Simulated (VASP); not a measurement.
A run of VASP 6.6.1:

Contents of INCAR:

```
SYSTEM = MnIr
PREC = Accurate
ENCUT = 520
EDIFF = 1E-6
ISMEAR = 0
SIGMA = 0.1
LREAL = .False.
LASPH = .True.
NELM = 150
ALGO = Normal
ISIF = 2
LWAVE = .False.
LCHARG = .False.
ISPIN = 2
MAGMOM = 4 0
LORBIT = 11
LMAXMIX = 4
GGA = PE
NBANDS = 22
```

File KPOINTS:

```
Automatic mesh
0
Gamma
  6 6 6
  0 0 0
```

POSCAR

```
MnIr
1.0
    2.7258970000      0.0000000000      0.0000000000
    0.0000000000      2.7258970000      0.0000000000
    0.0000000000      0.0000000000      3.6430000000
Mn Ir
1 1
Direct
    0.5000000000      0.5000000000      0.5000000000
    0.0000000000      0.0000000000      0.0000000000
```

Potentials or basis: VASP PAW PBE potentials, release 64 (Mn_pv, Ir).

Launch:

```sh
$ cat potpaw_PBE.64/Mn_pv/POTCAR potpaw_PBE.64/Ir/POTCAR > POTCAR
$ mpirun -np 1 vasp_std > vasp.out
```

Hardware: 1 thread of AMD EPYC 9R45 (Zen 5), on a shared host.

Problem. Estimate the wall time of this run.

Solution. Run time: 46 s on 1 thread of AMD EPYC 9R45 (Zen 5), with other jobs on the host, peak memory 0.14 GiB. Counts: scf iterations 33, k points 40.
